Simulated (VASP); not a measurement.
# Rh in VASP: relaxation of the atoms with PBE

Aim: the relaxation of the atoms of Rh with PBE.

Program: VASP 6.6.1. These are calculated values, not measurements. Logs are shortened: lines on timing, memory, paths and dates and some standing lists are left out, and cuts for length are marked.

## 1. The cell of the first run

The cell holds a slab with vacuum, 3 atoms: a = 2.708 Å, b = 2.708 Å, c = 17.830 Å, α = 90.00°, β = 90.00°, γ = 90.00°.

## 2. Relaxation of the atoms, PBE

File INCAR:

```
PREC = Accurate
ENCUT = 520
EDIFF = 1E-6
ISMEAR = 0
SIGMA = 0.1
LREAL = False
LASPH = True
NELM = 60
ALGO = Normal
ISIF = 2
LWAVE = False
LCHARG = False
LDIPOL = True
IDIPOL = 3
DIPOL = 0.5 0.5 0.500
GGA = PE
IBRION = 2
NSW = 70
EDIFFG = -0.03
```

File KPOINTS:

```
Automatic mesh
0
Gamma
  11 11 1
```

File POSCAR:

```
Rh
1.0
    2.7082931623      0.0000000000      0.0000000000
    0.0000000000      2.7082931623      0.0000000000
    0.0000000000      0.0000000000     17.8301049210
Rh
3
Selective dynamics
Direct
    0.5000000000      0.5000000000      0.3925944368  F F F
    0.0000000000      0.0000000000      0.5000000000  T T T
    0.5000000000      0.5000000000      0.6074055632  T T T
```

Potentials or basis: VASP PAW PBE potentials, release 64 (Rh_pv).

Command:

```console
$ cat potpaw_PBE.64/Rh_pv/POTCAR > POTCAR
$ mpirun -np 1 vasp_std > vasp.out
```

OUTCAR:

```text
PREC = Accurate
   ENCUT = 520
   EDIFF = 1E-6
   ISMEAR = 0
   LREAL = False
   LASPH = True
   NELM = 60
   ISIF = 2
   GGA = PE
   IBRION = 2
   NSW = 70
   EDIFFG = -0.03

 ion  position               nearest neighbor table
   1  0.500  0.500  0.393-   2 2.71   2 2.71   2 2.71   2 2.71
   2  0.000  0.000  0.500-   1 2.71   3 2.71   1 2.71   3 2.71   1 2.71   3 2.71   1 2.71   3 2.71

   3  0.500  0.500  0.607-   2 2.71   2 2.71   2 2.71   2 2.71

  LATTYP: Found a simple tetragonal cell.
 ALAT       =     2.7082931623
 C/A-ratio  =     6.5835210047

  Lattice vectors:

 A1 = (   2.7082931623,   0.0000000000,   0.0000000000)
 A2 = (   0.0000000000,   2.7082931623,   0.0000000000)
 A3 = (   0.0000000000,   0.0000000000,  17.8301049210)

Analysis of symmetry for initial positions (statically):
=====================================================================
 Subroutine PRICEL returns:
 Original cell was already a primitive cell.

 Routine SETGRP: Setting up the symmetry group for a
 simple tetragonal supercell.

 Subroutine GETGRP returns: Found 16 space group operations
 (whereof 16 operations were pure point group operations)
 out of a pool of 16 trial point group operations.

The static configuration has the point symmetry D_4h.

Analysis of symmetry for dynamics (positions and initial velocities):
=====================================================================
 Subroutine PRICEL returns:
 Original cell was already a primitive cell.

 Routine SETGRP: Setting up the symmetry group for a
 simple tetragonal supercell.

 Subroutine GETGRP returns: Found 16 space group operations
 (whereof 16 operations were pure point group operations)
 out of a pool of 16 trial point group operations.

The dynamic configuration has the point symmetry D_4h.

Analysis of constrained symmetry for selective dynamics:
=====================================================================
 Subroutine PRICEL returns:
 Original cell was already a primitive cell.

 Routine SETGRP: Setting up the symmetry group for a
 simple tetragonal supercell.

 Subroutine GETGRP returns: Found  8 space group operations
 (whereof  8 operations were pure point group operations)
 out of a pool of 16 trial point group operations.

The constrained configuration has the point symmetry C_4v.

 Subroutine INISYM returns: Found  8 space group operations
 (whereof  8 operations are pure point group operations),
 and found     1 'primitive' translations

----------------------------------------------------------------------------------------

                                     Primitive cell

  volume of cell :     130.7812

  direct lattice vectors                    reciprocal lattice vectors
     2.708293162  0.000000000  0.000000000     0.369236246  0.000000000  0.000000000
     0.000000000  2.708293162  0.000000000     0.000000000  0.369236246  0.000000000
     0.000000000  0.000000000 17.830104921     0.000000000  0.000000000  0.056084920

  length of vectors
     2.708293162  2.708293162 17.830104921     0.369236246  0.369236246  0.056084920

  position of ions in fractional coordinates (direct lattice)
     0.500000000  0.500000000  0.392594437
     0.000000000  0.000000000  0.500000000
     0.500000000  0.500000000  0.607405563

  ion indices of the primitive-cell ions
   primitive index   ion index
                 1           1
                 2           2
                 3           3

----------------------------------------------------------------------------------------

 KPOINTS: Automatic mesh

Automatic generation of k-mesh.
 Grid dimensions read from file:
 generate k-points for:   11   11    1

 Generating k-lattice:

  Cartesian coordinates                     Fractional coordinates (reciprocal lattice)
     0.033566931  0.000000000  0.000000000     0.090909091  0.000000000  0.000000000
     0.000000000  0.033566931  0.000000000     0.000000000  0.090909091  0.000000000
     0.000000000  0.000000000  0.056084920     0.000000000  0.000000000  1.000000000

  Length of vectors
     0.033566931  0.033566931  0.056084920

  Shift w.r.t. Gamma in fractional coordinates (k-lattice)
     0.000000000  0.000000000  0.000000000

 Subroutine IBZKPT returns following result:
 ===========================================

 Found     21 irreducible k-points:

 Following reciprocal coordinates:
            Coordinates               Weight
  0.000000  0.000000  0.000000      1.000000
  0.090909  0.000000  0.000000      4.000000
  0.181818  0.000000  0.000000      4.000000
  0.272727  0.000000  0.000000      4.000000
  0.363636  0.000000  0.000000      4.000000
  0.454545  0.000000  0.000000      4.000000
[... 13 lines left out ...]
  0.454545  0.363636  0.000000      8.000000
  0.454545  0.454545  0.000000      4.000000
   k-points           NKPTS =     21   k-points in BZ     NKDIM =     21   number of bands    NBANDS=     27
   number of dos      NEDOS =    301   number of ions     NIONS =      3
   total plane-waves  NPLWV =  56000
   dimension x,y,z NGX =    20 NGY =   20 NGZ =  140
   dimension x,y,z NGXF=    40 NGYF=   40 NGZF=  280
   ions per type =               3
   NGX,Y,Z   is equivalent  to a cutoff of  12.28, 12.28, 13.05 a.u.
   NGXF,Y,Z  is equivalent  to a cutoff of  24.55, 24.55, 26.11 a.u.
 SYSTEM =  unknown system
   PREC   = accura    normal or accurate (medium, high low for compatibility)
   ISTART =      0    job   : 0-new  1-cont  2-samecut
   ICHARG =      2    charge: 1-file 2-atom 10-const
   ISPIN  =      1    spin polarized calculation?
   LNONCOLLINEAR =      F non collinear calculations
   LSORBIT =      F    spin-orbit coupling
   LASPH  =      T    aspherical Exc in radial PAW
   ENCUT  =  520.0 eV  38.22 Ry    6.18 a.u.   5.04  5.04 33.15*2*pi/ulx,y,z
   NELM   =     60;   NELMIN=  2; NELMDL= -5     # of ELM steps
   EDIFF  = 0.1E-05   stopping-criterion for ELM
   LREAL  =      F    real-space projection
   EDIFFG = -.3E-01   stopping-criterion for IOM
   NSW    =     70    number of steps for IOM
   IBRION =      2    ionic relax: 0-MD 1-quasi-New 2-CG
   NFREE  =      1    steps in history (QN), initial steepest desc. (CG)
   ISIF   =      2    stress and relaxation
   ISYM   =      2    0-nonsym 1-usesym 2-fastsym
   POTIM  = 0.5000    time-step for ionic-motion
   TEBEG  =    0.0;   TEEND  =   0.0 temperature during run
   PSTRESS=    0.0 pullay stress
   NELECT =      45.0000    total number of electrons
   NUPDOWN=      -1.0000    fix difference up-down
   EMIN   =  10.00;   EMAX   =-10.00  energy-range for DOS
   EFERMI =   0.00;   METHOD = LEGACY
   ISMEAR =     0;   SIGMA  =   0.10  broadening in eV -4-tet -1-fermi 0-gaus
   EFERMI_NEDOS =   21; number of points for ismear=-14 and -15
   IALGO  =     38    algorithm
   IMIX   =      4    mixing-type and parameters
     AMIX     =   0.40;   BMIX     =  1.00
     AMIX_MAG =   1.60;   BMIX_MAG =  1.00
  volume/ion in A,a.u.               =      43.59       294.18
  Fermi-wavevector in a.u.,A,eV,Ry     =   1.147177  2.167851 17.905485  1.316016
  Thomas-Fermi vector in A             =   2.283858
   LORBIT       =      0    0 simple, 1 ext, 2 COOP (PROOUT), +10 PAW based schemes
   GGA     = PE    functional components
   LHFCALC =     F    Hartree Fock is set to
   AEXX    =    0.0000 exact exchange contribution
   IVDW    =     0    specifies the selected vdW correction
   LEPSILON=     F    determine dielectric tensor
   LRPA    =     F    only Hartree local field effects (RPA)
 conjugate gradient relaxation of ions
 non-spin polarized calculation
 Gauss-broadening in eV      SIGMA  =   0.10
  energy-cutoff  :      520.00
  volume of cell :      130.78
 maximum number of plane-waves:      3547
   NGX = 11   NGY = 11   NGZ = 67

--------------------------------------- Ionic step        1  -------------------------------------------

 number of electron      45.0000023 magnetization

 Free energy of the ion-electron system (eV)
  ---------------------------------------------------
  ext. energy  EPLUGINS =         0.00000000
  ---------------------------------------------------
  free energy    TOTEN  =       -19.60650356 eV

  energy without entropy =      -19.57273157  energy(sigma->0) =      -19.58961756

------------------------ aborting loop because EDIFF is reached ----------------------------------------

  FORCE on cell =-STRESS in cart. coord.  units (eV):
  Direction    XX          YY          ZZ          XY          YZ          ZX
  --------------------------------------------------------------------------------------
  -------------------------------------------------------------------------------------
  Total       -3.4410392     -3.4410392     -2.4389961      0.0000000      0.0000000      0.0000000
  in kB      -42.1555689    -42.1555689    -29.8797150      0.0000000      0.0000000      0.0000000
  external PRESSURE =     -38.0636176 kB  Pullay stress =       0.0000000 kB
[... 98 lines left out ...]
--------------------------------------- Ionic step        4  -------------------------------------------

 number of electron      45.0000023 magnetization

------------------------ aborting loop because EDIFF is reached ----------------------------------------

 vacuum level on the upper side and lower side of the slab       (xc-potential included)         0.014        -0.013

  FORCE on cell =-STRESS in cart. coord.  units (eV):
  Direction    XX          YY          ZZ          XY          YZ          ZX
  --------------------------------------------------------------------------------------
  -------------------------------------------------------------------------------------
  Total       -2.4013367     -2.4013367     -0.7509656      0.0000000      0.0000000      0.0000000
  in kB      -29.4183563    -29.4183563     -9.1999478      0.0000000      0.0000000      0.0000000
  external PRESSURE =     -22.6788868 kB  Pullay stress =       0.0000000 kB

 VOLUME and BASIS-vectors are now :
 -----------------------------------------------------------------------------
  energy-cutoff  :      520.00
  volume of cell :      130.78
      direct lattice vectors                 reciprocal lattice vectors
     2.708293162  0.000000000  0.000000000     0.369236246  0.000000000  0.000000000
     0.000000000  2.708293162  0.000000000     0.000000000  0.369236246  0.000000000
     0.000000000  0.000000000 17.830104921     0.000000000  0.000000000  0.056084920
[... 83 lines left out ...]
  FREE ENERGIE OF THE ION-ELECTRON SYSTEM (eV)
  ---------------------------------------------------
  free  energy   TOTEN  =       -19.6574569324 eV

  energy  without entropy=      -19.6264370810  energy(sigma->0) =      -19.64194701

 dipolmoment           0.000000      0.000000      0.000237 electrons x Angstroem

--------------------------------------- Ionic step        7  -------------------------------------------

 number of electron      45.0000023 magnetization

 dipolmoment           0.000000      0.000000     -0.000164 electrons x Angstroem

 Free energy of the ion-electron system (eV)
  ---------------------------------------------------
  ext. energy  EPLUGINS =         0.00000000
  ---------------------------------------------------
  free energy    TOTEN  =       -19.65755210 eV

  energy without entropy =      -19.62669013  energy(sigma->0) =      -19.64212112

 E-fermi :   0.3924     XC(G=0):  -5.5031

 val. band max:        0.3852465695   @ k =   0.3636   0.3636   0.0000
 cond. band min:       0.3924473105   @ k =   0.1818   0.0909   0.0000
 fundamental gap:      0.0072007410
 Fermi energy:         0.3924301418

 k-point     1 :       0.0000    0.0000    0.0000
  band No.  band energies     occupation
      1     -46.4983      2.00000
      2     -46.2984      2.00000
      3     -46.2984      2.00000
      4     -45.6823      2.00000
      5     -45.5973      2.00000
      6     -45.5973      2.00000
[... 619 lines left out ...]
     26       5.6519      0.00000
     27       8.0817      0.00000

------------------------ aborting loop because EDIFF is reached ----------------------------------------

 vacuum level on the upper side and lower side of the slab       (xc-potential included)        -0.011        -0.007

  FORCE on cell =-STRESS in cart. coord.  units (eV):
  Direction    XX          YY          ZZ          XY          YZ          ZX
  --------------------------------------------------------------------------------------
  -------------------------------------------------------------------------------------
  Total       -1.9361685     -1.9361685     -0.0183053      0.0000000      0.0000000      0.0000000
  in kB      -23.7196612    -23.7196612     -0.2242546      0.0000000      0.0000000      0.0000000
  external PRESSURE =     -15.8878590 kB  Pullay stress =       0.0000000 kB

 VOLUME and BASIS-vectors are now :
 -----------------------------------------------------------------------------
  energy-cutoff  :      520.00
  volume of cell :      130.78
      direct lattice vectors                 reciprocal lattice vectors
     2.708293162  0.000000000  0.000000000     0.369236246  0.000000000  0.000000000
     0.000000000  2.708293162  0.000000000     0.000000000  0.369236246  0.000000000
     0.000000000  0.000000000 17.830104921     0.000000000  0.000000000  0.056084920
[... 9 lines left out ...]
  FREE ENERGIE OF THE ION-ELECTRON SYSTEM (eV)
  ---------------------------------------------------
  free  energy   TOTEN  =       -19.6575521002 eV

  energy  without entropy=      -19.6266901321  energy(sigma->0) =      -19.64212112

 reached required accuracy - stopping structural energy minimisation

 vacuum level on the upper side and lower side of the slab         5.317         5.320
```

It took 8.7 min on 1 thread of AMD EPYC 7R43 (Zen 3), shared host; peak memory 0.21 GiB.

Results:

* Free energy: -19.6576 eV
* Energy gained by relaxing: 17.0 meV/atom
* Ionic steps: 7

Step by step:
```csv
step,energy change (eV),largest force on free atoms (eV/Å),pressure (GPa)
1,0.0000,0.6310,-3.81
2,-0.0163,0.4323,-3.40
3,-0.0289,0.5286,-2.59
4,-0.0420,0.3365,-2.27
5,-0.0509,0.0380,-1.70
6,-0.0510,0.0387,-1.67
7,-0.0510,0.0015,-1.59
```

Final structure:
```xyz
3
Lattice="2.7083 0.0000 0.0000 0.0000 2.7083 0.0000 0.0000 0.0000 17.8301" Properties=species:S:1:pos:R:3 pbc="T T T"
Rh    1.3541    1.3541    7.0000
Rh    0.0000    0.0000    8.8372
Rh    1.3541    1.3541   10.6745
```

Levels at points of the mesh, in eV from the Fermi level:
```
           k point  band 20  band 21  band 22  band 23  band 24  band 25
(0.00, 0.00, 0.00)    -0.87    -0.77    -0.77     0.19     0.40     0.61
```
